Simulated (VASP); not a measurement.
# BaReH9 (R32) in VASP: notebook

The runs below take BaReH9 through single point, with PBEsol.

All numbers are computed with VASP 6.6.1; they aren't measurements. Logs are shortened: lines on timing, memory, paths and dates and some standing lists are left out, and cuts for length are marked.

**1. The cell of the first run**

The structure is trigonal, space group R32 (No. 155). Conventional cell: a = 7.094 Å, b = 7.094 Å, c = 7.497 Å, α = 90.00°, β = 90.00°, γ = 120.00°. Within 3.8 Å of Ba (site symmetry 32) lie 18 H at 2.82 to 3.05 Å and 2 Re at 3.75 Å. Re (site symmetry 32) has 9 H at 1.68 to 1.70 Å within 2.2 Å. Within 2.2 Å of H (site symmetry 2) lie 1 Re at 1.68 Å and 4 H at 1.85 to 1.99 Å. Within 2.3 Å of H (site symmetry 1) lie 1 Re at 1.70 Å and 5 H at 1.85 to 2.11 Å.

**2. Single point, PBEsol**

Contents of INCAR:

```
SYSTEM = BaReH9
PREC = Accurate
ENCUT = 600
EDIFF = 1E-6
ISMEAR = 0
SIGMA = 0.1
LREAL = .False.
LASPH = .True.
NELM = 120
ALGO = Normal
ISIF = 2
LWAVE = .False.
LCHARG = .False.
GGA = PS
NBANDS = 24
GGA_COMPAT = .False.
```

Contents of KPOINTS:

```
Automatic mesh
0
Gamma
  5 5 5
  0 0 0
```

Contents of POSCAR:

```
BaReH9
1.0
    3.5469545000      2.0478351354      2.4990646667
   -3.5469545000      2.0478351354      2.4990646667
    0.0000000000     -4.0956702708      2.4990646667
Ba Re H
1 1 9
Direct
    0.0000000000      0.0000000000      0.0000000000
    0.5000000000      0.5000000000      0.5000000000
    0.7365430000      0.2634570000      0.5000000000
    0.5000000000      0.7365430000      0.2634570000
    0.2634570000      0.5000000000      0.7365430000
    0.8219860000      0.6757290000      0.4829660000
    0.6757290000      0.4829660000      0.8219860000
    0.4829660000      0.8219860000      0.6757290000
    0.1780140000      0.5170340000      0.3242710000
    0.5170340000      0.3242710000      0.1780140000
    0.3242710000      0.1780140000      0.5170340000
```

Potentials or basis: VASP PAW PBE potentials, release 64 (Ba_sv, Re, H).

Started as:

```
$ cat potpaw_PBE.64/Ba_sv/POTCAR potpaw_PBE.64/Re/POTCAR potpaw_PBE.64/H/POTCAR > POTCAR
$ mpirun -np 1 vasp_std > vasp.out
```

OUTCAR:

```text
SYSTEM = BaReH9
   PREC = Accurate
   ENCUT = 600
   EDIFF = 1E-6
   ISMEAR = 0
   LREAL = .False.
   LASPH = .True.
   NELM = 120
   ISIF = 2
   GGA = PS

 ion  position               nearest neighbor table
   1  0.000  0.000  0.000-   9 2.82   8 2.82   7 2.82  10 2.82  11 2.82   6 2.82   2 3.75   2 3.75

   2  0.500  0.500  0.500-   3 1.68   4 1.68   5 1.68   8 1.70   9 1.70   7 1.70  10 1.70   6 1.70
                            11 1.70   1 3.75   1 3.75
   3  0.737  0.263  0.500-   2 1.68
   4  0.500  0.737  0.263-   2 1.68
   5  0.263  0.500  0.737-   2 1.68
   6  0.822  0.676  0.483-   2 1.70   1 2.82
   7  0.676  0.483  0.822-   2 1.70   1 2.82
   8  0.483  0.822  0.676-   2 1.70   1 2.82
   9  0.178  0.517  0.324-   2 1.70   1 2.82
  10  0.517  0.324  0.178-   2 1.70   1 2.82
  11  0.324  0.178  0.517-   2 1.70   1 2.82

  LATTYP: Found a trigonal (rhomboedric) cell.
 ALAT       =     4.7978994545
 COS(alpha) =    -0.0930472736

  Lattice vectors:

 A1 = (   3.5469545000,   2.0478351354,   2.4990646667)
 A2 = (  -3.5469545000,   2.0478351354,   2.4990646667)
 A3 = (   0.0000000000,  -4.0956702708,   2.4990646667)

Analysis of symmetry for initial positions (statically):
=====================================================================
 Subroutine PRICEL returns:
 Original cell was already a primitive cell.

 Routine SETGRP: Setting up the symmetry group for a
 trigonal (rhombohedral) supercell.

 Subroutine GETGRP returns: Found  6 space group operations
 (whereof  6 operations were pure point group operations)
 out of a pool of 12 trial point group operations.

The static configuration has the point symmetry D_3 .

Analysis of symmetry for dynamics (positions and initial velocities):
=====================================================================
 Subroutine PRICEL returns:
 Original cell was already a primitive cell.

 Routine SETGRP: Setting up the symmetry group for a
 trigonal (rhombohedral) supercell.

 Subroutine GETGRP returns: Found  6 space group operations
 (whereof  6 operations were pure point group operations)
 out of a pool of 12 trial point group operations.

The dynamic configuration has the point symmetry D_3 .

 Subroutine INISYM returns: Found  6 space group operations
 (whereof  6 operations are pure point group operations),
 and found     1 'primitive' translations

----------------------------------------------------------------------------------------

                                     Primitive cell

  volume of cell :     108.9129

  direct lattice vectors                    reciprocal lattice vectors
     3.546954500  2.047835135  2.499064667     0.140966003  0.081386760  0.133383236
    -3.546954500  2.047835135  2.499064667    -0.140966003  0.081386760  0.133383236
     0.000000000 -4.095670271  2.499064667     0.000000000 -0.162773520  0.133383236

  length of vectors
     4.797899454  4.797899454  4.797899454     0.210443120  0.210443120  0.210443120

  position of ions in fractional coordinates (direct lattice)
     0.000000000  0.000000000  0.000000000
     0.500000000  0.500000000  0.500000000
     0.736543000  0.263457000  0.500000000
     0.500000000  0.736543000  0.263457000
     0.263457000  0.500000000  0.736543000
     0.821986000  0.675729000  0.482966000
     0.675729000  0.482966000  0.821986000
     0.482966000  0.821986000  0.675729000
     0.178014000  0.517034000  0.324271000
     0.517034000  0.324271000  0.178014000
     0.324271000  0.178014000  0.517034000

  ion indices of the primitive-cell ions
   primitive index   ion index
                 1           1
                 2           2
                 3           3
                 4           4
                 5           5
                 6           6
                 7           7
                 8           8
                 9           9
                10          10
                11          11

----------------------------------------------------------------------------------------

 KPOINTS: Automatic mesh

Automatic generation of k-mesh.
 Grid dimensions read from file:
 generate k-points for:    5    5    5

 Generating k-lattice:

  Cartesian coordinates                     Fractional coordinates (reciprocal lattice)
     0.028193201  0.016277352  0.026676647     0.200000000  0.000000000  0.000000000
    -0.028193201  0.016277352  0.026676647     0.000000000  0.200000000  0.000000000
     0.000000000 -0.032554704  0.026676647     0.000000000  0.000000000  0.200000000

  Length of vectors
     0.042088624  0.042088624  0.042088624

  Shift w.r.t. Gamma in fractional coordinates (k-lattice)
     0.000000000  0.000000000  0.000000000

 Subroutine IBZKPT returns following result:
 ===========================================

 Found     19 irreducible k-points:

 Following reciprocal coordinates:
            Coordinates               Weight
  0.000000  0.000000  0.000000      1.000000
  0.200000 -0.000000  0.000000      6.000000
  0.400000 -0.000000  0.000000      6.000000
  0.200000  0.200000  0.000000      6.000000
  0.400000  0.200000 -0.000000     12.000000
 -0.400000  0.200000 -0.000000     12.000000
[... 11 lines left out ...]
  0.400000  0.400000  0.400000      2.000000
 -0.400000  0.400000  0.400000      6.000000
   k-points           NKPTS =     19   k-points in BZ     NKDIM =     19   number of bands    NBANDS=     24
   number of dos      NEDOS =    301   number of ions     NIONS =     11
   total plane-waves  NPLWV =  64000
   dimension x,y,z NGX =    40 NGY =   40 NGZ =   40
   dimension x,y,z NGXF=    80 NGYF=   80 NGZF=   80
   ions per type =               1   1   9
   NGX,Y,Z   is equivalent  to a cutoff of  13.86, 13.86, 13.86 a.u.
   NGXF,Y,Z  is equivalent  to a cutoff of  27.72, 27.72, 27.72 a.u.
 SYSTEM =  BaReH9
   PREC   = accura    normal or accurate (medium, high low for compatibility)
   ISTART =      0    job   : 0-new  1-cont  2-samecut
   ICHARG =      2    charge: 1-file 2-atom 10-const
   ISPIN  =      1    spin polarized calculation?
   LNONCOLLINEAR =      F non collinear calculations
   LSORBIT =      F    spin-orbit coupling
   LASPH  =      T    aspherical Exc in radial PAW
   ENCUT  =  600.0 eV  44.10 Ry    6.64 a.u.   9.58  9.58  9.58*2*pi/ulx,y,z
   NELM   =    120;   NELMIN=  2; NELMDL= -5     # of ELM steps
   EDIFF  = 0.1E-05   stopping-criterion for ELM
   LREAL  =      F    real-space projection
   EDIFFG = 0.1E-04   stopping-criterion for IOM
   NSW    =      0    number of steps for IOM
   IBRION =     -1    ionic relax: 0-MD 1-quasi-New 2-CG
   NFREE  =      0    steps in history (QN), initial steepest desc. (CG)
   ISIF   =      2    stress and relaxation
   ISYM   =      2    0-nonsym 1-usesym 2-fastsym
   POTIM  = 0.5000    time-step for ionic-motion
   TEBEG  =    0.0;   TEEND  =   0.0 temperature during run
   PSTRESS=    0.0 pullay stress
   NELECT =      26.0000    total number of electrons
   NUPDOWN=      -1.0000    fix difference up-down
   EMIN   =  10.00;   EMAX   =-10.00  energy-range for DOS
   EFERMI =   0.00;   METHOD = LEGACY
   ISMEAR =     0;   SIGMA  =   0.10  broadening in eV -4-tet -1-fermi 0-gaus
   EFERMI_NEDOS =   21; number of points for ismear=-14 and -15
   IALGO  =     38    algorithm
   IMIX   =      4    mixing-type and parameters
     AMIX     =   0.40;   BMIX     =  1.00
     AMIX_MAG =   1.60;   BMIX_MAG =  1.00
  volume/ion in A,a.u.               =       9.90        66.82
  Fermi-wavevector in a.u.,A,eV,Ry     =   1.015561  1.919133 14.032571  1.031365
  Thomas-Fermi vector in A             =   2.148854
   LORBIT       =      0    0 simple, 1 ext, 2 COOP (PROOUT), +10 PAW based schemes
   GGA     = PS    functional components
   LHFCALC =     F    Hartree Fock is set to
   AEXX    =    0.0000 exact exchange contribution
   IVDW    =     0    specifies the selected vdW correction
   LEPSILON=     F    determine dielectric tensor
   LRPA    =     F    only Hartree local field effects (RPA)
 non-spin polarized calculation
 Gauss-broadening in eV      SIGMA  =   0.10
  energy-cutoff  :      600.00
  volume of cell :      108.91
 maximum number of plane-waves:      3652
 NGX is ok and might be reduce to    40
   NGX = 19   NGY = 19   NGZ = 19

 number of electron      25.9999997 magnetization

 Free energy of the ion-electron system (eV)
  ---------------------------------------------------
  ext. energy  EPLUGINS =         0.00000000
  ---------------------------------------------------
  free energy    TOTEN  =       -47.79021802 eV

  energy without entropy =      -47.79021802  energy(sigma->0) =      -47.79021802

 E-fermi :  -0.0162     XC(G=0):  -9.1110

 val. band max:       -0.4748853090   @ k =  -0.4000   0.4000   0.0000
 cond. band min:       2.5131453722   @ k =   0.4000  -0.0000   0.0000
 fundamental gap:      2.9880306812
 Fermi energy:        -0.0162399807

 k-point     1 :       0.0000    0.0000    0.0000
  band No.  band energies     occupation
      1     -26.9027      2.00000
      2     -12.0189      2.00000
      3     -12.0189      2.00000
      4     -11.9847      2.00000
      5      -7.4323      2.00000
      6      -3.4980      2.00000
[... 16 lines left out ...]
     23       8.1433      0.00000
     24       8.1433      0.00000

 k-point     2 :       0.2000   -0.0000    0.0000
  band No.  band energies     occupation
      1     -26.9005      2.00000
      2     -12.0886      2.00000
      3     -12.0140      2.00000
      4     -11.9910      2.00000
      5      -7.1546      2.00000
      6      -3.4887      2.00000
[... 16 lines left out ...]
     23       7.8161      0.00000
     24       8.3636      0.00000
[... 430 lines left out ...]
     23       7.6321      0.00000
     24       8.2743      0.00000

 k-point    19 :      -0.4000    0.4000    0.4000
  band No.  band energies     occupation
      1     -26.8866      2.00000
      2     -12.1486      2.00000
      3     -12.1459      2.00000
      4     -12.0769      2.00000
      5      -5.6987      2.00000
      6      -3.4568      2.00000
[... 16 lines left out ...]
     23       7.5927      0.00000
     24       7.8420      0.00000

------------------------ aborting loop because EDIFF is reached ----------------------------------------

  FORCE on cell =-STRESS in cart. coord.  units (eV):
  Direction    XX          YY          ZZ          XY          YZ          ZX
  --------------------------------------------------------------------------------------
  -------------------------------------------------------------------------------------
  Total       -0.5950732     -0.5950732     -0.7557946      0.0000000      0.0000000      0.0000000
  in kB       -8.7539011     -8.7539011    -11.1182142      0.0000000      0.0000000      0.0000000
  external PRESSURE =      -9.5420054 kB  Pullay stress =       0.0000000 kB

 VOLUME and BASIS-vectors are now :
 -----------------------------------------------------------------------------
  energy-cutoff  :      600.00
  volume of cell :      108.91
      direct lattice vectors                 reciprocal lattice vectors
     3.546954500  2.047835135  2.499064667     0.140966003  0.081386760  0.133383236
    -3.546954500  2.047835135  2.499064667    -0.140966003  0.081386760  0.133383236
     0.000000000 -4.095670271  2.499064667     0.000000000 -0.162773520  0.133383236

 POSITION                                       TOTAL-FORCE (eV/Angst)
 -----------------------------------------------------------------------------------
      0.00000      0.00000      0.00000         0.000000      0.000000     -0.000000
      0.00000      0.00000      3.74860         0.000000      0.000000     -0.000000
      1.67801      0.00000      3.74860         0.019193     -0.000000     -0.000000
     -0.83901      1.45320      3.74860        -0.009597      0.016622     -0.000000
     -0.83901     -1.45320      3.74860        -0.009597     -0.016622     -0.000000
      0.51877      1.08900      4.94985         0.049398      0.037134      0.067026
      0.68372     -0.99377      4.94985         0.007460     -0.061347      0.067026
     -1.20249     -0.09524      4.94985        -0.056858      0.024213      0.067026
     -1.20249      0.09524      2.54734        -0.056858     -0.024213     -0.067026
      0.68372      0.99377      2.54734         0.007460      0.061347     -0.067026
      0.51877     -1.08900      2.54734         0.049398     -0.037134     -0.067026
 -----------------------------------------------------------------------------------
    total drift:                               -0.000000      0.000000     -0.000000

  FREE ENERGIE OF THE ION-ELECTRON SYSTEM (eV)
  ---------------------------------------------------
  free  energy   TOTEN  =       -47.7902180218 eV

  energy  without entropy=      -47.7902180218  energy(sigma->0) =      -47.79021802
```

Run time: 71 s. Hardware: 1 thread of AMD EPYC 7R43 (Zen 3), shared host; peak memory 0.23 GiB.

Results:

```
Free energy            : -47.7902 eV
Pressure               : -1.0 GPa
Largest force          : 0.091 eV/Å
Band gap on the k mesh : 2.99 eV (least direct gap 3.38 eV)
```

Forces in eV/Å, atoms in the order of the input:
```
Ba   0.000  0.000  0.000
Re   0.000  0.000  0.000
H    0.019  0.000  0.000
H   -0.010  0.017  0.000
H   -0.010 -0.017  0.000
H    0.049  0.037  0.067
H    0.007 -0.061  0.067
H   -0.057  0.024  0.067
H   -0.057 -0.024 -0.067
H    0.007  0.061 -0.067
H    0.049 -0.037 -0.067
```

Levels at points of the mesh, in eV from the valence-band top:
| k point | band 10 | band 11 | band 12 | band 13 | band 14 | band 15 | band 16 | band 17 |
| --- | --- | --- | --- | --- | --- | --- | --- | --- |
| (0.00, 0.00, 0.00) | -1.20 | -0.51 | -0.51 | -0.46 | 3.68 | 3.68 | 4.74 | 5.48 |

Caveat: the PAW data sets were made with another functional, which shifts forces and pressure a little; spin-orbit coupling is left out, which moves the levels of the heavy elements; an odd mesh through Γ misses points on the zone boundary, where band edges can lie.

**3. Single point, PBEsol**

Contents of INCAR:

```
PREC = Accurate
ENCUT = 600
EDIFF = 1E-6
ISMEAR = 0
SIGMA = 0.1
LREAL = False
LASPH = True
NELM = 120
ALGO = Normal
ISIF = 2
LWAVE = False
LCHARG = True
GGA = PS
LELF = True
LVHAR = True
NBANDS = 24
GGA_COMPAT = False
```

Contents of KPOINTS:

```
regular mesh
0
Gamma
  5 5 5
```

POSCAR is that of step 2.

Potentials or basis: VASP PAW PBE potentials, release 64 (Ba_sv, Re, H).

Started as:

```
$ cat potpaw_PBE.64/Ba_sv/POTCAR potpaw_PBE.64/Re/POTCAR potpaw_PBE.64/H/POTCAR > POTCAR
$ mpirun -np 1 vasp_std > vasp.out
```

Wall time 74 s (1 thread of AMD EPYC 7R43 (Zen 3), shared host); peak memory 0.24 GiB.

The run converged. Its results:

```yaml
Free_energy: -47.7902 eV
Pressure: -1.0 GPa
Largest_force: 0.091 eV/Å
Band_gap_on_the_k_mesh: 2.99 eV (least direct gap 3.38 eV)
```

Forces on the atoms (eV/Å):
```
Ba   0.000  0.000  0.000
Re   0.000  0.000  0.000
H    0.019  0.000  0.000
H   -0.010  0.017  0.000
H   -0.010 -0.017  0.000
H    0.049  0.037  0.067
H    0.007 -0.061  0.067
H   -0.057  0.024  0.067
H   -0.057 -0.024 -0.067
H    0.007  0.061 -0.067
H    0.049 -0.037 -0.067
```

Stress tensor (GPa, compression positive):
```
-0.88  0.00  0.00
 0.00 -0.88  0.00
 0.00  0.00 -1.11
```

Levels at points of the mesh, in eV from the valence-band top:
| k point | band 11 | band 12 | band 13 | band 14 | band 15 | band 16 |
| --- | --- | --- | --- | --- | --- | --- |
| (0.00, 0.00, 0.00) | -0.51 | -0.51 | -0.46 | 3.68 | 3.68 | 4.74 |

Caveat: the PAW data sets were made with another functional, which shifts forces and pressure a little; spin-orbit coupling is left out, which moves the levels of the heavy elements; an odd mesh through Γ misses points on the zone boundary, where band edges can lie.
